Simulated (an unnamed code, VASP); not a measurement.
# Cross-check of GeSe between VASP and the unnamed code, part 2 of 2

Wanted: the spread between two codes on one cell, functional and k mesh. The structure shown is the end of the unnamed-code relaxation below.

VASP 6.6.1 and the unnamed code.

So far: Set-up; the unnamed code: relaxation, PBEsol with D3(BJ).

### 3. VASP: single point, PBEsol with D3(BJ)

Level of this step: PBEsol with D3(BJ); plane waves and PAW (Ge_d, Se) (VASP).

The same cell, functional, mesh and smearing now go to VASP, with its own data sets.

Lines of VASP's logs that name or quote its potential files are left out.

Contents of INCAR:

```
SYSTEM = GeSe
PREC = Accurate
ENCUT = 500
EDIFF = 1E-06
NELM = 120
ISMEAR = 0
SIGMA = 0.01
LREAL = .FALSE.
ALGO = Normal
GGA = PS
IVDW = 12
NBANDS = 49
LORBIT = 11
LWAVE = .FALSE.
LCHARG = .FALSE.
ISIF = 2
LASPH = .TRUE.
GGA_COMPAT = .FALSE.
KPAR = 2
```

Contents of POSCAR:

```
GeSe
1.0
   10.4711949485      0.0000000000      0.0000000000
    0.0000000000      3.8168121032      0.0000000000
    0.0000000000      0.0000000000      4.1241765474
Ge Se
4 4
Direct
    0.1153029707      0.7500000000      0.9036764900
    0.6153029707      0.7500000000      0.5963235100
    0.3846970293      0.2500000000      0.4036764900
    0.8846970293      0.2500000000      0.0963235100
    0.8571372945      0.7500000000      0.5083983353
    0.3571372945      0.7500000000      0.9916016647
    0.6428627055      0.2500000000      0.0083983353
    0.1428627055      0.2500000000      0.4916016647
```

Contents of KPOINTS:

```
Automatic mesh
0
Gamma
4 8 8
0 0 0
```

Potentials, in the order of the species: Ge_d and Se (PBE family, release 64).

Run with:

```sh
mpirun -np 2 vasp_std
```

Numbers of over 12 decimals in the logs are rounded to 6 here.

What it wrote:

```text
[banner, memory and clock lines left out]
running    2 mpi-ranks, on    1 nodes
 distrk:  each k-point on    1 cores,    2 groups
 distr:  one band on    1 cores,    1 groups

 POSCAR found type information on POSCAR GeSe
 POSCAR found :  2 types and       8 ions
|                                                                             |
|               ----> ADVICE to this user running VASP <----                  |
|                                                                             |
|     You enforced a specific xc type in the INCAR file but a different       |
|     [... a line on the potential file left out ...]
|     I HOPE YOU KNOW WHAT YOU ARE DOING!                                     |
|                                                                             |

 LDA part: xc-table for (Slater+PW92), standard interpolation
 POSCAR, INCAR and KPOINTS ok, starting setup
 FFT: planning ... GRIDC
 FFT: planning ... GRID_SOFT
 FFT: planning ... GRID
 WAVECAR not read
 entering main loop
       N       E                     dE             d eps       ncg     rms          rms(c)
DAV:   1     0.905281752365E+03    0.90528E+03   -0.35369E+04  9353   0.356E+03
DAV:   2     0.145103979490E+03   -0.76018E+03   -0.72856E+03  7350   0.969E+02
DAV:   3    -0.230839890244E+02   -0.16819E+03   -0.16000E+03  8364   0.229E+02
DAV:   4    -0.367964778789E+02   -0.13712E+02   -0.13429E+02  8918   0.710E+01
DAV:   5    -0.372104161448E+02   -0.41394E+00   -0.41198E+00  8460   0.132E+01    0.724E+00
DAV:   6    -0.369322216133E+02    0.27819E+00   -0.49619E-01 10265   0.469E+00    0.443E+00
DAV:   7    -0.368983182977E+02    0.33903E-01   -0.25851E-01  9801   0.228E+00    0.737E-01
DAV:   8    -0.368928174123E+02    0.55009E-02   -0.35800E-02  9717   0.153E+00    0.213E-01
DAV:   9    -0.368929938706E+02   -0.17646E-03   -0.33751E-03  8654   0.353E-01    0.727E-02
DAV:  10    -0.368930097763E+02   -0.15906E-04   -0.23132E-04  8918   0.860E-02    0.303E-02
DAV:  11    -0.368930167245E+02   -0.69482E-05   -0.25534E-05  9889   0.371E-02    0.815E-03
DAV:  12    -0.368930144839E+02    0.22407E-05   -0.78337E-06  8323   0.200E-02    0.283E-03
DAV:  13    -0.368930144060E+02    0.77895E-07   -0.91991E-07  5010   0.728E-03
   1 F= -.39539225E+02 E0= -.39539225E+02  d E =-.193066E-10
```

Hardware: 2 MPI ranks of Intel Xeon Platinum 8488C (Sapphire Rapids), shared host.

OUTCAR, selected parts (step 3):

```text
ion  position               nearest neighbor table
   1  0.115  0.750  0.904-   6 2.56   8 2.57   8 2.57
   2  0.615  0.750  0.596-   5 2.56   7 2.57   7 2.57
   3  0.385  0.250  0.404-   8 2.56   6 2.57   6 2.57
   4  0.885  0.250  0.096-   7 2.56   5 2.57   5 2.57
   5  0.857  0.750  0.508-   2 2.56   4 2.57   4 2.57
   6  0.357  0.750  0.992-   1 2.56   3 2.57   3 2.57
   7  0.643  0.250  0.008-   4 2.56   2 2.57   2 2.57
   8  0.143  0.250  0.492-   3 2.56   1 2.57   1 2.57

  LATTYP: Found a simple orthorhombic cell.
 ALAT       =     3.8168121032
 B/A-ratio  =     1.0805291002
 C/A-ratio  =     2.7434399874

 Subroutine GETGRP returns: Found  8 space group operations
 (whereof  2 operations were pure point group operations)

The static configuration has the point symmetry S_2 .
 The point group associated with its full space group is D_2h.

 Found     75 irreducible k-points:

   k-points           NKPTS =     75   k-points in BZ     NKDIM =     75   number of bands    NBANDS=     49

   dimension x,y,z NGX =    80 NGY =   28 NGZ =   30
   dimension x,y,z NGXF=   160 NGYF=   56 NGZF=   60

   ENCUT  =  500.0 eV  36.75 Ry    6.06 a.u.  19.09  6.96  7.52*2*pi/ulx,y,z

   NELECT =      80.0000    total number of electrons

 k-points in reciprocal lattice and weights: Automatic mesh
   0.00000000  0.00000000  0.00000000       0.004
   0.25000000  0.00000000  0.00000000       0.008
   0.50000000  0.00000000  0.00000000       0.004
   0.00000000  0.12500000  0.00000000       0.008
   0.25000000  0.12500000  0.00000000       0.016
   0.50000000  0.12500000  0.00000000       0.008
   0.00000000  0.25000000  0.00000000       0.008
   0.25000000  0.25000000  0.00000000       0.016
   0.50000000  0.25000000  0.00000000       0.008
[...]
0.25000000  0.50000000  0.50000000       0.008
   0.50000000  0.50000000  0.50000000       0.004

 average (electrostatic) potential at core
       1 -73.6190       2 -73.6190       3 -73.6190       4 -73.6190       5 -52.9114
       6 -52.9114       7 -52.9114       8 -52.9114

 E-fermi :   5.5997

 k-point     1 :       0.0000    0.0000    0.0000
  band No.  band energies     occupation
    ...
     36       3.4394      2.00000
     37       3.8587      2.00000
     38       4.0732      2.00000
     39       4.4851      2.00000
     40       5.0104      2.00000
     41       5.6391      0.00000
     42       8.2050      0.00000
     43       8.2422      0.00000
     44       8.2470      0.00000
     45       8.5526      0.00000
    ...

 k-point     2 :       0.2500    0.0000    0.0000
  band No.  band energies     occupation
    ...
     36       3.2627      2.00000
     37       3.2830      2.00000
     38       3.7334      2.00000
     39       4.6454      2.00000
     40       5.0004      2.00000
     41       6.6509      0.00000
     42       7.8080      0.00000
     43       7.9079      0.00000
     44       8.5602      0.00000
     45       8.9113      0.00000
    ...

 k-point     3 :       0.5000    0.0000    0.0000
  band No.  band energies     occupation
    ...
     36       2.9364      2.00000
     37       3.4081      2.00000
     38       3.4081      2.00000
     39       4.8768      2.00000
     40       4.8768      2.00000
     41       7.6812      0.00000
     42       7.6812      0.00000
     43       8.0390      0.00000
     44       8.0390      0.00000
     45       9.2871      0.00000
    ...

 Edisp (eV)   -2.64621

  Total       0.50430     0.49936     0.48095     0.00000     0.00000     0.00000
  in kB       4.90190     4.85386     4.67495     0.00000     0.00000     0.00000
  external pressure =        4.81 kB  Pullay stress =        0.00 kB

  energy-cutoff  :      500.00
  volume of cell :      164.83
      direct lattice vectors                 reciprocal lattice vectors
    10.471194949  0.000000000  0.000000000     0.095500084  0.000000000  0.000000000
     0.000000000  3.816812103  0.000000000     0.000000000  0.261998750  0.000000000
     0.000000000  0.000000000  4.124176547     0.000000000  0.000000000  0.242472646

 POSITION                                       TOTAL-FORCE (eV/Angst)
 -----------------------------------------------------------------------------------
      1.20736      2.86261      3.72692        -0.015064     -0.000000      0.009670
      6.44296      2.86261      2.45934        -0.015064     -0.000000     -0.009670
      4.02824      0.95420      1.66483         0.015064      0.000000      0.009670
      9.26384      0.95420      0.39726         0.015064      0.000000     -0.009670
      8.97525      2.86261      2.09672         0.009212      0.000000      0.010597
      3.73965      2.86261      4.08954         0.009212     -0.000000     -0.010597
      6.73154      0.95420      0.03464        -0.009212     -0.000000      0.010597
      1.49594      0.95420      2.02745        -0.009212     -0.000000     -0.010597
 -----------------------------------------------------------------------------------
    total drift:                               -0.000000      0.000000     -0.000000

  FREE ENERGIE OF THE ION-ELECTRON SYSTEM (eV)
  ---------------------------------------------------
  free  energy   TOTEN  =       -39.5392247253 eV

  energy  without entropy=      -39.5392247253  energy(sigma->0) =      -39.53922473

 total charge
# of ion       s       p       d       tot
------------------------------------------
    1        1.307   0.825  10.039  12.171
    2        1.307   0.825  10.039  12.171
    3        1.307   0.825  10.039  12.171
    4        1.307   0.825  10.039  12.171
    5        1.478   2.312   0.043   3.833
    6        1.478   2.312   0.043   3.833
    7        1.478   2.312   0.043   3.833
    8        1.478   2.312   0.043   3.833
--------------------------------------------------
tot         11.139  12.547  40.329  64.014

[... 3 further parts left out ...]
```

The run ends at a pressure of 0.48 GPa, with forces up to 0.018 eV/Å.

### 4. Side by side

Known differences besides the potentials themselves: the data sets hold 120 valence electrons in the unnamed code (on its PAW soft_1 files) and 80 in VASP; the cutoff is 420 eV in the unnamed code and 500 eV in VASP; the unnamed code makes its cores anew for this functional, VASP keeps those of its PBE data sets; the unnamed code's pressure holds a Pulay correction, VASP's none. Total energies have different zeros and are not compared.

The two programs side by side:

```csv
quantity,unnamed code,VASP,difference
pressure (GPa),0.39,0.48,-0.09
gap on the k mesh (eV),0.088,0.078,+0.009
```

The largest component of a force difference here is 14 meV/Å. A gap on the mesh is an upper bound, since the band edges may lie between its points.

### 5. What came out

```json
{"difference in gap on the k mesh (single point, PBEsol with D3(BJ))": "0.0092 eV", "r.m.s. force difference (single point, PBEsol with D3(BJ))": "9.1 meV/Å"}
```

The r.m.s. force difference is 9.1 meV/Å (single point, PBEsol with D3(BJ)), within the 12 meV/Å picked in this series as the mark of a large difference. The data sets hold unlike numbers of valence electrons (120 in the unnamed code and 80 in VASP), so part of the differences may come from the potentials. How closely two codes agree says nothing of how well the functional describes the real material.

[Lines on the potential files, build, host, timing and source positions are cut from VASP's logs without a mark.]

[Logs are printed without paths, hosts, clocks, repeated set-up lines and the standing remarks that a program may print on its own settings, such as how far it seeks lower states.]

[Hosts, paths, dates, database ids (printed as entryN), source tags and the programs' standing remarks are cut or masked in the printed files.]

[VASP runs that did not converge can be left out without a line of their own.]
